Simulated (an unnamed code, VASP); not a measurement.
# AlN: VASP beside the unnamed code, part 2 of 2

Aim: how closely do two programs agree when they are given the same cell, functional and k mesh?

VASP 6.6.1 and the unnamed code.

So far. Step 2 (VASP: single point, PBEsol): The run ends at a pressure of 0.49 GPa, with forces up to 0.18 eV/Å. Step 3 (unnamed code: single point, PBEsol): The run ends at a pressure of 0.56 GPa, with forces up to 0.18 eV/Å.

### Step 6. The unnamed code: single point, PBE, volume scaled by 0.985

Level of this step: the unnamed code beside VASP: Kohn-Sham DFT, plane waves, PBE (unnamed code).

The same cell, functional, mesh and smearing now go to the unnamed code, which takes its cutoff from its data sets.

The cell is a member of a volume series, scaled by 0.985 from a relaxed one, so a pressure remains.

input.yaml reads:

```yaml
crystal:
  lattice:
    - [3.11291724, 0.0, 0.0]
    - [-1.55645862, 2.69586541, 0.0]
    - [0.0, 0.0, 4.99121289]
  atoms:
    - { symbol: Al, position: [0.66666667, 0.33333333, 0.50175264] }
    - { symbol: Al, position: [0.33333333, 0.66666667, 0.00175264] }
    - { symbol: "N", position: [0.66666667, 0.33333333, 0.88324736] }
    - { symbol: "N", position: [0.33333333, 0.66666667, 0.38324736] }
hamiltonian:
  xc: pbe
  pseudopotentials: { kind: paw }
kpoints:
  mp_grid: { grid: [8, 8, 4] }
scf:
  occupations: { method: gaussian, width: 0.03 }
  n_extra_bands: 5
output:
  forces: true
  stress: true
  eigenvalues: true
```

Started as:

```
$ dft run input.yaml --threads 2 --pin off --max-ram 4608MiB --backend cpu --events-out ev --progress --plain --runs-dir out
```

Numbers of over 12 decimals in the logs are rounded to 6 here.

What it wrote:

```text
[...]
Crystal: 4 atoms, lattice volume = 41.886 Å³
Basis set: ecut = 420 eV, 833 PW (Γ), exchange–correlation on 48×48×72 points (8 copies of the dense FFT grid, shifted against one another)
Bands: 13, of which v1, the nominal top of the filled ones, is band 8 counted from 1 (7 counted from 0)
Symmetry: 12 space group operations
[...]
k-points: 30 of 256 (time reversal used)
[...]
k-point 0: bands = [... 4 lower, 6.2678, 6.9105, 6.9105, 7.1151, 11.2935, 13.7743, 17.7002, 18.2735, ... 1 higher]
  k-point 1: bands = [... 4 lower, 6.3574, 6.3574, 6.8121, 6.8121, 12.2582, 13.8895, 17.3684, 18.2431, ... 1 higher]
  k-point 2: bands = [... 4 lower, 6.5800, 6.5800, 6.5800, 6.5800, 13.5655, 13.5655, 17.4259, 17.4259, ... 1 higher]
  k-point 29: bands = [... 4 lower, 3.6434, 3.6434, 6.2885, 6.2885, 13.9687, 13.9687, 15.5611, 15.5611, ... 1 higher]
[key lines of the parts left out:]
SCF converged after 6 iterations
Free energy (F): -1848.500946 eV
Fermi energy:    9.204258 eV
P = ⅓ Tr σ = 3.2946 GPa (32.946 kbar)
```

Elapsed: 1.6 s, on 2 threads of Arm Neoverse N1, shared host; peak memory 0.28 GiB; 2.9 s of CPU time.

The run ends at a pressure of 3.29 GPa, with forces up to 0.0067 eV/Å.

### Step 7. Differences

The two programs side by side:

| quantity | unnamed code | VASP | difference |
| --- | --- | --- | --- |
| pressure (GPa) | 3.29 | 3.04 | +0.25 |
| pressure without the unnamed code's Pulay correction (GPa) | 2.80 | 3.04 | -0.25 |
| gap on the k mesh (eV) | 4.178 | 4.189 | -0.010 |

A gap on the mesh is an upper bound, since the band edges may lie between its points. The unnamed code's pressure holds a Pulay correction of 0.50 GPa; VASP's holds none.

### Step 8. The unnamed code: single point, r2SCAN with rVV10, volume scaled by 0.985

With cell and atoms fixed, the geometry can't cause a difference; cores, projectors, grids and the points listed under the comparison can. The cell compared in this pair holds 40.79 Å³, against 41.89 Å³ for the pair before.

The cell is a member of a volume series, scaled by 0.985 from a relaxed one, so a pressure remains.

input.yaml, the sections that differ from step 6:

```yaml
crystal:
  lattice:
    - [3.08650467, 0.0, 0.0]
    - [-1.54325234, 2.67299146, 0.0]
    - [0.0, 0.0, 4.94414085]
  atoms:
    - { symbol: Al, position: [0.66666667, 0.33333333, 0.50163972] }
    - { symbol: Al, position: [0.33333333, 0.66666667, 0.00163972] }
    - { symbol: "N", position: [0.66666667, 0.33333333, 0.88336028] }
    - { symbol: "N", position: [0.33333333, 0.66666667, 0.38336028] }
hamiltonian:
  xc: r2scan
  pseudopotentials: { kind: paw }
  dispersion: rvv10
# kpoints, scf, output: as in step 6
```

What it wrote:

```text
[...]
Crystal: 4 atoms, lattice volume = 40.790 Å³
Basis set: ecut = 500 eV, 1087 PW (Γ), exchange–correlation on 108×108×180 points (64 copies of the dense FFT grid, shifted against one another)
Bands: 13, of which v1, the nominal top of the filled ones, is band 8 counted from 1 (7 counted from 0)
Symmetry: 12 space group operations
[...]
k-point 0: bands = [... 4 lower, 6.2356, 6.9046, 6.9046, 7.1373, 12.1584, 14.8095, 18.8735, 19.3036, ... 1 higher]
  k-point 1: bands = [... 4 lower, 6.3288, 6.3288, 6.8018, 6.8018, 13.1275, 14.9096, 18.5234, 19.2579, ... 1 higher]
  k-point 2: bands = [... 4 lower, 6.5604, 6.5604, 6.5604, 6.5604, 14.5116, 14.5116, 18.5955, 18.5955, ... 1 higher]
  k-point 29: bands = [... 4 lower, 3.5144, 3.5144, 6.2788, 6.2788, 14.7711, 14.7711, 16.5030, 16.5030, ... 1 higher]
[key lines of the parts left out:]
SCF converged after 7 iterations
Free energy (F): -1855.703409 eV
Fermi energy:    9.647820 eV
P = ⅓ Tr σ = 3.6260 GPa (36.260 kbar)
```

It took 5.8 s on 2 threads; peak memory 0.45 GiB.

The run ends at a pressure of 3.63 GPa, with forces up to 0.0067 eV/Å.

### Step 9. VASP: single point, r2SCAN with rVV10, volume scaled by 0.985

The same cell, functional, mesh and smearing now go to VASP, with its own data sets and cutoff.

The input asks for a relaxation, which ended at its first step since no free force or stress exceeded the threshold; so it serves as a single point.

INCAR reads:

```
SYSTEM = AlN
PREC = Accurate
ENCUT = 520
EDIFF = 1E-06
NELM = 100
ISMEAR = 0
SIGMA = 0.03
LREAL = .FALSE.
ALGO = Normal
METAGGA = R2SCAN
LUSE_VDW = .TRUE.
IVDW_NL = 2
BPARAM = 11.95
CPARAM = 0.0093
LASPH = .TRUE.
NBANDS = 14
LORBIT = 11
LWAVE = .FALSE.
LCHARG = .FALSE.
KPAR = 8
IBRION = 2
NSW = 30
ISIF = 4
EDIFFG = -0.01
```

POSCAR reads:

```
AlN
1.0
    3.0865046736      0.0000000000      0.0000000000
   -1.5432523368      2.6729914563      0.0000000000
    0.0000000000      0.0000000000      4.9441408498
Al N
2 2
Direct
    0.6666666667      0.3333333333      0.5016397191
    0.3333333333      0.6666666667      0.0016397191
    0.6666666667      0.3333333333      0.8833602809
    0.3333333333      0.6666666667      0.3833602809
```

KPOINTS reads:

```
Automatic mesh
0
Gamma
8 8 4
0 0 0
```

The projector-augmented-wave data sets are Al and N (PBE family, release 64).

Started as:

```
$ mpirun -np 8 vasp_std
```

What it wrote:

```text
[banner, memory and clock lines left out]
running    8 mpi-ranks, on    1 nodes
[...]
[... a notice as in an earlier step ...]

|                                                                             |
|               ----> ADVICE to this user running VASP <----                  |
|                                                                             |
|     You have switched on vdW-DFT.                                           |
|     This routine was written and supplied by Jiri Klimes. We recommend      |
|     that you carefully read and cite the following publications:            |
|       J. Klimes, D.R. Bowler, A. Michelides                                 |
|          J. Phys.: Cond Matt. 22 022201 (2010)                              |
|       J. Klimes, D.R. Bowler, A. Michelides                                 |
|          Phys. Rev. B. 83, 195131 (2011)                                    |
|     and references therein.                                                 |
[...]
Total rVV10 correction in eV:      0.3694041    20.3831983
Total rVV10 correction in eV:      0.3694041    20.3831983
Total rVV10 correction in eV:      0.3694041    20.3831983
DAV:  15    -0.380762281180E+02    0.34002E-06   -0.10128E-07   624   0.433E-03
Total rVV10 correction in eV:      0.3694029    20.3831983
Total rVV10 correction in eV:      0.3694029    20.3831983
Total rVV10 correction in eV:      0.3694029    20.3831983
Total rVV10 correction in eV:      0.3694029    20.3831983
Total rVV10 correction in eV:      0.3694029    20.3831983
Total rVV10 correction in eV:      0.3694029    20.3831983
Total rVV10 correction in eV:      0.3694029    20.3831983
Total rVV10 correction in eV:      0.3694029    20.3831983
Total rVV10 correction in eV:      0.3693988    20.3831983
Total rVV10 correction in eV:      0.3693988    20.3831983
Total rVV10 correction in eV:      0.3693988    20.3831983
Total rVV10 correction in eV:      0.3693988    20.3831983
Total rVV10 correction in eV:      0.3693988    20.3831983
Total rVV10 correction in eV:      0.3693988    20.3831983
Total rVV10 correction in eV:      0.3693988    20.3831983
Total rVV10 correction in eV:      0.3693988    20.3831983
   1 F= -.38076228E+02 E0= -.38076228E+02  d E =-.380762E+02
[...]
reached required accuracy - stopping structural energy minimisation
```

From OUTCAR (step 9):

```text
  Total        0.8580332      0.8580332      0.8066596      0.0000000      0.0000000     -0.0000000
  in kB       33.7022848     33.7022848     31.6844047      0.0000000      0.0000000     -0.0000000
  external PRESSURE =      33.0296581 kB  Pullay stress =       0.0000000 kB

 POSITION                                       TOTAL-FORCE (eV/Angst)
 -----------------------------------------------------------------------------------
      1.54325      0.89100      2.48018         0.000000     -0.000000     -0.005750
     -0.00000      1.78199      0.00811        -0.000000      0.000000     -0.005750
      1.54325      0.89100      4.36746         0.000000      0.000000      0.005750
     -0.00000      1.78199      1.89539         0.000000     -0.000000      0.005750
 -----------------------------------------------------------------------------------
    total drift:                               -0.000000      0.000000      0.003810

  FREE ENERGIE OF THE ION-ELECTRON SYSTEM (eV)
  ---------------------------------------------------
  free  energy   TOTEN  =       -38.0762281180 eV

  energy  without entropy=      -38.0762281180  energy(sigma->0) =      -38.07622812

[... 2 parts as in an earlier step ...]

[... 2 further parts left out ...]
[key lines of the parts left out:]
E-fermi :   6.3120
```

### Step 10. Comparison

What differs besides the data sets and the points named for the pairs above, as far as they apply: VASP keeps PBE cores, the unnamed code makes them for the functional; the cutoff is 500 eV in the unnamed code and 520 eV in VASP. Total energies have different zeros and are not compared.

Compared:

| quantity | unnamed code | VASP | difference |
| --- | --- | --- | --- |
| pressure (GPa) | 3.63 | 3.30 | +0.32 |
| gap on the k mesh (eV) | 5.021 | 5.061 | -0.040 |

A gap on the mesh is an upper bound, since the band edges may lie between its points.

### Step 11. Results

```
r.m.s. force difference (single point, PBEsol)                                            : 0.7 meV/Å
difference in gap on the k mesh (single point, PBE, volume scaled by 0.985)               : -0.010 eV
difference in gap on the k mesh (single point, r2SCAN with rVV10, volume scaled by 0.985) : -0.040 eV
```

The difference in gap on the k mesh is -0.040 eV (single point, r2SCAN with rVV10, volume scaled by 0.985), within the 0.08 eV picked in this series as the mark of a large difference. Such differences can come from data sets, numerical settings and the points named under the comparisons, not from the functional's error against experiment.

[Lines on the potential files, build, host, timing and source positions are cut from VASP's logs without a mark.]

[Logs are printed without paths, hosts, clocks, repeated set-up lines and the standing remarks that a program may print on its own settings, such as how far it seeks lower states.]

[Hosts, paths, dates, database ids (printed as entryN), source tags and the programs' standing remarks are cut or masked in the printed files.]
